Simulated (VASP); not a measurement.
# CaC2 (Immm) in VASP: notebook

CaC2 is run at these levels: PBEsol; tasks: single point.

Everything below comes from runs of VASP 6.6.1. Logs are shortened: lines on timing, memory, paths and dates and some standing lists are left out, and cuts for length are marked.

## (1) The cell of the first run

The structure is orthorhombic, space group Immm (No. 71). Conventional cell: a = 3.671 Å, b = 4.734 Å, c = 5.712 Å, α = 90.00°, β = 90.00°, γ = 90.00°. Ca (site symmetry mmm) has 12 C at 2.54 to 3.50 Å within 3.5 Å. C (site symmetry m2m) has 1 C at 1.22 Å within 1.6 Å.

## (2) Single point, PBEsol

Input file INCAR:

```
ALGO     = Fast           # electronic algorithm
EDIFF    = 1E-7           # SCF threshold, eV
ENCUT    = 520            # plane-wave cutoff, eV
GGA      = PS             # functional
ISIF     = 2              # what is computed and relaxed
ISMEAR   = 0              # smearing method
LASPH    = T              # aspherical terms in the spheres
LCHARG   = F              # write CHGCAR
LREAL    = F              # projectors in reciprocal space
LWAVE    = F              # write WAVECAR
NBANDS   = 16             # bands
NELM     = 100            # most SCF steps
PREC     = Accurate       # precision mode
SIGMA    = 0.05           # smearing width, eV
```

Input file KPOINTS:

```
k-points
0
Gamma
  10 10 10
```

Input file POSCAR:

```
CaC2
1.0
   -1.8356224504      2.3668587561      2.8559537802
    1.8356224504     -2.3668587561      2.8559537802
    1.8356224504      2.3668587561     -2.8559537802
Ca C
1 2
Direct
    0.0000000000      0.0000000000      0.0000000000
    0.3712390700      0.5000000000      0.8712390700
    0.6287609300      0.5000000000      0.1287609300
```

Potentials or basis: VASP PAW PBE potentials, release 64 (Ca_sv, C).

Launch:

```console
> cat potpaw_PBE.64/Ca_sv/POTCAR potpaw_PBE.64/C/POTCAR > POTCAR
> mpirun -np 1 vasp_std > vasp.out
```

OUTCAR:

```text
EDIFF = 1E-7
   ENCUT = 520
   GGA = PS
   ISIF = 2
   ISMEAR = 0
   LASPH = T
   LREAL = F
   NELM = 100
   PREC = Accurate

 ion  position               nearest neighbor table
   1  0.000  0.000  0.000-   3 2.54   2 2.54   2 2.54   3 2.54
   2  0.371  0.500  0.871-   3 1.22   1 2.54   1 2.54
   3  0.629  0.500  0.129-   2 1.22   1 2.54   1 2.54

  LATTYP: Found a body centered orthorhombic cell.
 ALAT       =     3.6712449008
 B/A-ratio  =     1.2894039052
 C/A-ratio  =     1.5558503218

  Lattice vectors:

 A1 = (  -1.8356224504,   2.3668587561,   2.8559537802)
 A2 = (   1.8356224504,  -2.3668587561,   2.8559537802)
 A3 = (   1.8356224504,   2.3668587561,  -2.8559537802)

Analysis of symmetry for initial positions (statically):
=====================================================================
 Subroutine PRICEL returns:
 Original cell was already a primitive cell.

 Routine SETGRP: Setting up the symmetry group for a
 body centered orthorhombic supercell.

 Subroutine GETGRP returns: Found  8 space group operations
 (whereof  8 operations were pure point group operations)
 out of a pool of  8 trial point group operations.

The static configuration has the point symmetry D_2h.

Analysis of symmetry for dynamics (positions and initial velocities):
=====================================================================
 Subroutine PRICEL returns:
 Original cell was already a primitive cell.

 Routine SETGRP: Setting up the symmetry group for a
 body centered orthorhombic supercell.

 Subroutine GETGRP returns: Found  8 space group operations
 (whereof  8 operations were pure point group operations)
 out of a pool of  8 trial point group operations.

The dynamic configuration has the point symmetry D_2h.

 Subroutine INISYM returns: Found  8 space group operations
 (whereof  8 operations are pure point group operations),
 and found     1 'primitive' translations

----------------------------------------------------------------------------------------

                                     Primitive cell

  volume of cell :      49.6326

  direct lattice vectors                    reciprocal lattice vectors
    -1.835622450  2.366858756  2.855953780     0.000000000  0.211250460  0.175072861
     1.835622450 -2.366858756  2.855953780     0.272387168  0.000000000  0.175072861
     1.835622450  2.366858756 -2.855953780     0.272387168  0.211250460  0.000000000

  length of vectors
     4.138599056  4.138599056  4.138599056     0.274367023  0.323798202  0.344704984

  position of ions in fractional coordinates (direct lattice)
     0.000000000  0.000000000  0.000000000
     0.371239070  0.500000000  0.871239070
     0.628760930  0.500000000  0.128760930

  ion indices of the primitive-cell ions
   primitive index   ion index
                 1           1
                 2           2
                 3           3

----------------------------------------------------------------------------------------

 KPOINTS: k-points

Automatic generation of k-mesh.
 Grid dimensions read from file:
 generate k-points for:   10   10   10

 Generating k-lattice:

  Cartesian coordinates                     Fractional coordinates (reciprocal lattice)
     0.000000000  0.021125046  0.017507286     0.100000000  0.000000000 -0.000000000
     0.027238717  0.000000000  0.017507286     0.000000000  0.100000000  0.000000000
     0.027238717  0.021125046  0.000000000    -0.000000000  0.000000000  0.100000000

  Length of vectors
     0.027436702  0.032379820  0.034470498

  Shift w.r.t. Gamma in fractional coordinates (k-lattice)
     0.000000000  0.000000000  0.000000000

 Subroutine IBZKPT returns following result:
 ===========================================

 Found    171 irreducible k-points:

 Following reciprocal coordinates:
            Coordinates               Weight
  0.000000  0.000000  0.000000      1.000000
  0.100000  0.000000  0.000000      4.000000
  0.200000  0.000000  0.000000      4.000000
  0.300000  0.000000 -0.000000      4.000000
  0.400000 -0.000000  0.000000      4.000000
  0.500000  0.000000 -0.000000      2.000000
[... 16 lines left out ...]
 -0.400000  0.200000  0.000000      8.000000
 -0.300000  0.200000  0.000000      8.000000
 [... further k-points ...]
   k-points           NKPTS =    171   k-points in BZ     NKDIM =    171   number of bands    NBANDS=     16
   number of dos      NEDOS =    301   number of ions     NIONS =      3
   total plane-waves  NPLWV =  32768
   dimension x,y,z NGX =    32 NGY =   32 NGZ =   32
   dimension x,y,z NGXF=    64 NGYF=   64 NGZF=   64
   ions per type =               1   2
   NGX,Y,Z   is equivalent  to a cutoff of  12.85, 12.85, 12.85 a.u.
   NGXF,Y,Z  is equivalent  to a cutoff of  25.71, 25.71, 25.71 a.u.
 SYSTEM =  unknown system
   PREC   = accura    normal or accurate (medium, high low for compatibility)
   ISTART =      0    job   : 0-new  1-cont  2-samecut
   ICHARG =      2    charge: 1-file 2-atom 10-const
   ISPIN  =      1    spin polarized calculation?
   LNONCOLLINEAR =      F non collinear calculations
   LSORBIT =      F    spin-orbit coupling
   LASPH  =      T    aspherical Exc in radial PAW
   ENCUT  =  520.0 eV  38.22 Ry    6.18 a.u.   7.70  7.70  7.70*2*pi/ulx,y,z
   NELM   =    100;   NELMIN=  2; NELMDL= -5     # of ELM steps
   EDIFF  = 0.1E-06   stopping-criterion for ELM
   LREAL  =      F    real-space projection
   EDIFFG = 0.1E-05   stopping-criterion for IOM
   NSW    =      0    number of steps for IOM
   IBRION =     -1    ionic relax: 0-MD 1-quasi-New 2-CG
   NFREE  =      0    steps in history (QN), initial steepest desc. (CG)
   ISIF   =      2    stress and relaxation
   ISYM   =      2    0-nonsym 1-usesym 2-fastsym
   POTIM  = 0.5000    time-step for ionic-motion
   TEBEG  =    0.0;   TEEND  =   0.0 temperature during run
   PSTRESS=    0.0 pullay stress
   NELECT =      18.0000    total number of electrons
   NUPDOWN=      -1.0000    fix difference up-down
   EMIN   =  10.00;   EMAX   =-10.00  energy-range for DOS
   EFERMI =   0.00;   METHOD = LEGACY
   ISMEAR =     0;   SIGMA  =   0.05  broadening in eV -4-tet -1-fermi 0-gaus
   EFERMI_NEDOS =   21; number of points for ismear=-14 and -15
   IALGO  =     68    algorithm
   IMIX   =      4    mixing-type and parameters
     AMIX     =   0.40;   BMIX     =  1.00
     AMIX_MAG =   1.60;   BMIX_MAG =  1.00
  volume/ion in A,a.u.               =      16.54       111.65
  Fermi-wavevector in a.u.,A,eV,Ry     =   1.167464  2.206186 18.544352  1.362971
  Thomas-Fermi vector in A             =   2.303963
   LORBIT       =      0    0 simple, 1 ext, 2 COOP (PROOUT), +10 PAW based schemes
   GGA     = PS    functional components
   LHFCALC =     F    Hartree Fock is set to
   AEXX    =    0.0000 exact exchange contribution
   IVDW    =     0    specifies the selected vdW correction
   LEPSILON=     F    determine dielectric tensor
   LRPA    =     F    only Hartree local field effects (RPA)
 non-spin polarized calculation
 RMM-DIIS sequential band-by-band and
 Gauss-broadening in eV      SIGMA  =   0.05
  energy-cutoff  :      520.00
  volume of cell :       49.63
 maximum number of plane-waves:      1355
   NGX = 15   NGY = 15   NGZ = 15

 number of electron      18.0000000 magnetization

 Free energy of the ion-electron system (eV)
  ---------------------------------------------------
  ext. energy  EPLUGINS =         0.00000000
  ---------------------------------------------------
  free energy    TOTEN  =       -21.01805600 eV

  energy without entropy =      -21.01805600  energy(sigma->0) =      -21.01805600

 E-fermi :   1.0338     XC(G=0):  -9.3729

 val. band max:        0.7771298425   @ k =   0.3000  -0.2000   0.2000
 cond. band min:       3.3752783210   @ k =   0.5000   0.5000   0.0000
 fundamental gap:      2.5981484785
 Fermi energy:         1.0338046166

 k-point     1 :       0.0000    0.0000    0.0000
  band No.  band energies     occupation
      1     -37.6371      2.00000
      2     -18.7548      2.00000
      3     -18.7456      2.00000
      4     -18.5925      2.00000
      5     -11.6363      2.00000
      6      -1.5545      2.00000
[... 8 lines left out ...]
     15      10.2017      0.00000
     16      10.7010      0.00000

 k-point     2 :       0.1000    0.0000    0.0000
  band No.  band energies     occupation
      1     -37.6366      2.00000
      2     -18.7629      2.00000
      3     -18.7481      2.00000
      4     -18.5936      2.00000
      5     -11.6062      2.00000
      6      -2.0587      2.00000
[... 8 lines left out ...]
     15      10.0289      0.00000
     16      10.4966      0.00000

 k-point     3 :       0.2000    0.0000    0.0000
  band No.  band energies     occupation
      1     -37.6351      2.00000
      2     -18.7910      2.00000
      3     -18.7475      2.00000
      4     -18.5962      2.00000
      5     -11.5265      2.00000
      6      -2.6075      2.00000
[... 8 lines left out ...]
     15       9.4786      0.00000
     16      10.2273      0.00000

 k-point     4 :       0.3000    0.0000   -0.0000
  band No.  band energies     occupation
      1     -37.6334      2.00000
      2     -18.8265      2.00000
      3     -18.7455      2.00000
      4     -18.5995      2.00000
      5     -11.4259      2.00000
      6      -3.0665      2.00000
[... 8 lines left out ...]
     15       8.8143      0.00000
     16      10.0653      0.00000
[... 324 lines left out ...]
 k-point    22 :       0.5000    0.2000   -0.0000
  band No.  band energies     occupation
      1     -37.6272      2.00000
      2     -18.8334      2.00000
      3     -18.7529      2.00000
      4     -18.6660      2.00000
      5     -11.3135      2.00000
      6      -3.0919      2.00000
[... 8 lines left out ...]
     15       8.7585      0.00000
     16       9.1546      0.00000

 k-point    23 :      -0.4000    0.2000    0.0000
  band No.  band energies     occupation
      1     -37.6283      2.00000
      2     -18.8123      2.00000
      3     -18.7554      2.00000
      4     -18.6630      2.00000
      5     -11.3669      2.00000
      6      -2.9770      2.00000
[... 8 lines left out ...]
     15       9.0343      0.00000
     16       9.2995      0.00000

 k-point    24 :      -0.3000    0.2000    0.0000
  band No.  band energies     occupation
      1     -37.6297      2.00000
      2     -18.7845      2.00000
      3     -18.7577      2.00000
      4     -18.6606      2.00000
      5     -11.4323      2.00000
      6      -2.7619      2.00000
[... 8 lines left out ...]
     15       9.5562      0.00000
     16       9.7098      0.00000

 [... further k-points ...]

------------------------ aborting loop because EDIFF is reached ----------------------------------------

  FORCE on cell =-STRESS in cart. coord.  units (eV):
  Direction    XX          YY          ZZ          XY          YZ          ZX
  --------------------------------------------------------------------------------------
  -------------------------------------------------------------------------------------
  Total        0.4937348      4.5915493     -1.9480343     -0.0000000      0.0000000      0.0000000
  in kB       15.9381343    148.2186886    -62.8840219     -0.0000000      0.0000000      0.0000000
  external PRESSURE =      33.7576003 kB  Pullay stress =       0.0000000 kB

 VOLUME and BASIS-vectors are now :
 -----------------------------------------------------------------------------
  energy-cutoff  :      520.00
  volume of cell :       49.63
      direct lattice vectors                 reciprocal lattice vectors
    -1.835622450  2.366858756  2.855953780     0.000000000  0.211250460  0.175072861
     1.835622450 -2.366858756  2.855953780     0.272387168  0.000000000  0.175072861
     1.835622450  2.366858756 -2.855953780     0.272387168  0.211250460  0.000000000

 POSITION                                       TOTAL-FORCE (eV/Angst)
 -----------------------------------------------------------------------------------
      0.00000      0.00000      0.00000         0.000000      0.000000      0.000000
      1.83562      1.75734      0.00000         0.000000     -3.257875     -0.000000
     -0.00000      0.60952      2.85595        -0.000000      3.257875      0.000000
 -----------------------------------------------------------------------------------
    total drift:                                0.000000     -0.000000      0.000000

  FREE ENERGIE OF THE ION-ELECTRON SYSTEM (eV)
  ---------------------------------------------------
  free  energy   TOTEN  =       -21.0180559954 eV

  energy  without entropy=      -21.0180559954  energy(sigma->0) =      -21.01805600
```

Wall time 2 min (1 thread of Intel Xeon 6975P-C (Granite Rapids), shared host); peak memory 0.27 GiB.

What came out:

* Free energy: -21.0181 eV
* Pressure: 3.4 GPa
* Largest force: 3.258 eV/Å
* Band gap on the k mesh: 2.60 eV (least direct gap 3.00 eV)

Forces on the atoms (eV/Å):
```
Ca   0.000  0.000  0.000
C    0.000 -3.258  0.000
C    0.000  3.258  0.000
```

Caveat: the stress differs along the axes, from -6 to 15 GPa; the PAW data sets were made with another functional, which shifts forces and pressure a little.

(Part 1 of 2 ends here.)
